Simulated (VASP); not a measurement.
# Si12N16Cl (a cell with a defect) in VASP: a series of runs, part 2 of 2

VASP 6.6.1. Earlier steps stand in the parts before.

### Step 4. Single point, PBE

File INCAR:

```
PREC = Accurate
ENCUT = 520
EDIFF = 1E-6
ISMEAR = 0
SIGMA = 0.01
LREAL = F
LASPH = T
NELM = 120
ALGO = Normal
ISIF = 2
LWAVE = F
LCHARG = F
GGA = PE
NBANDS = 88
NELECT = 136.0
GGA_COMPAT = F
```

File KPOINTS:

```
Automatic mesh
0
Gamma
  1 1 1
  0.25 0.25 0.25
```

File POSCAR:

```
Si12N16Cl
1.0
    7.6633883341      0.0000000029      0.0000000000
   -3.8316941696      6.6366889750      0.0000000000
    0.0000000000      0.0000000000      5.8522780000
Si N Cl
12 16 1
Direct
    0.2356298130      0.8276979427      0.3830159522
    0.4064707129      0.2342324918      0.1371407192
    0.8276503391      0.5916129220      0.1373565756
    0.1713389468      0.4063278993      0.3822555843
    0.5924783101      0.7637596518      0.3823661572
    0.7634583297      0.1703525425      0.1366060657
    0.2333691692      0.8259778357      0.8815809241
    0.4060534961      0.2321553178      0.6383030645
    0.8260544274      0.5928081979      0.6387025157
    0.1729591755      0.4053008886      0.8809036505
    0.5928886374      0.7658603986      0.8811862186
    0.7655294430      0.1720842669      0.6380475353
    0.3330871620      0.6657301144      0.3735889771
    0.6658925122      0.3322161693      0.1459433438
    0.9713292606      0.6728393772      0.3876111130
    0.2974705499      0.9714918672      0.1330959153
    0.6736921822      0.7010993314      0.1322364215
    0.3252925056      0.2969270031      0.3873030671
    0.0276558011      0.3249857572      0.1319882994
    0.7016407742      0.0265659721      0.3864910447
    0.3330079872      0.6656878281      0.8840050731
    0.6659624847      0.3324333424      0.6355966060
    0.9706826390      0.6454314626      0.8904166954
    0.3247699651      0.9711249354      0.6304147441
    0.6462815505      0.6743691671      0.6304193527
    0.3525843058      0.3236085900      0.8890736676
    0.0282555186      0.3523901384      0.6292831072
    0.6745556755      0.0269583802      0.8891600319
   -0.0003935565     -0.0011673572     -0.2406145321
```

Potentials or basis: VASP PAW PBE potentials, release 64 (Si, N, Cl).

The run is started by

```bash
$ cat potpaw_PBE.64/Si/POTCAR potpaw_PBE.64/N/POTCAR potpaw_PBE.64/Cl/POTCAR > POTCAR
$ mpirun -np 1 vasp_std > vasp.out
```

It took 4.2 min on 1 thread of Intel Xeon (Emerald Rapids), shared host; peak memory 0.49 GiB.

The run converged. Its results:

* Free energy: -220.3743 eV
* Largest force: 0.161 eV/Å

Forces in eV/Å, atoms in the order of the input:
```
Si  -0.105 -0.121  0.016
Si  -0.035  0.098 -0.039
Si  -0.019  0.018  0.014
Si   0.006 -0.019 -0.009
Si   0.040 -0.086  0.039
Si   0.101  0.109 -0.019
Si  -0.105 -0.094  0.048
Si  -0.032  0.068 -0.026
Si   0.048 -0.031  0.015
Si  -0.054  0.035 -0.012
Si   0.035 -0.066  0.034
Si   0.107  0.092 -0.058
N   -0.032  0.040  0.070
N    0.022 -0.038 -0.069
N    0.100  0.077 -0.032
N    0.040 -0.082 -0.042
N   -0.002 -0.017  0.050
N    0.011  0.013 -0.057
N   -0.090 -0.062  0.031
N   -0.048  0.074  0.045
N   -0.039 -0.010  0.080
N    0.042  0.002 -0.081
N    0.070  0.108 -0.096
N   -0.009 -0.117 -0.011
N   -0.035  0.047 -0.083
N    0.043 -0.051  0.092
N   -0.063 -0.100  0.087
N    0.006  0.110  0.012
Cl  -0.002  0.001  0.000
```

Levels at points of the mesh, in eV from the Fermi level:
| k point | band 64 | band 65 | band 66 | band 67 | band 68 | band 69 | band 70 | band 71 | band 72 | band 73 |
| --- | --- | --- | --- | --- | --- | --- | --- | --- | --- | --- |
| (0.25, 0.25, 0.25) | -1.24 | -1.05 | -0.93 | -0.31 | -0.21 | 4.24 | 4.52 | 4.75 | 4.83 | 4.88 |

Caveat: the cell carries a net charge on a neutralising background, which shifts energy and pressure; the cell is charged against a uniform background, so pressure and absolute levels hang on convention.
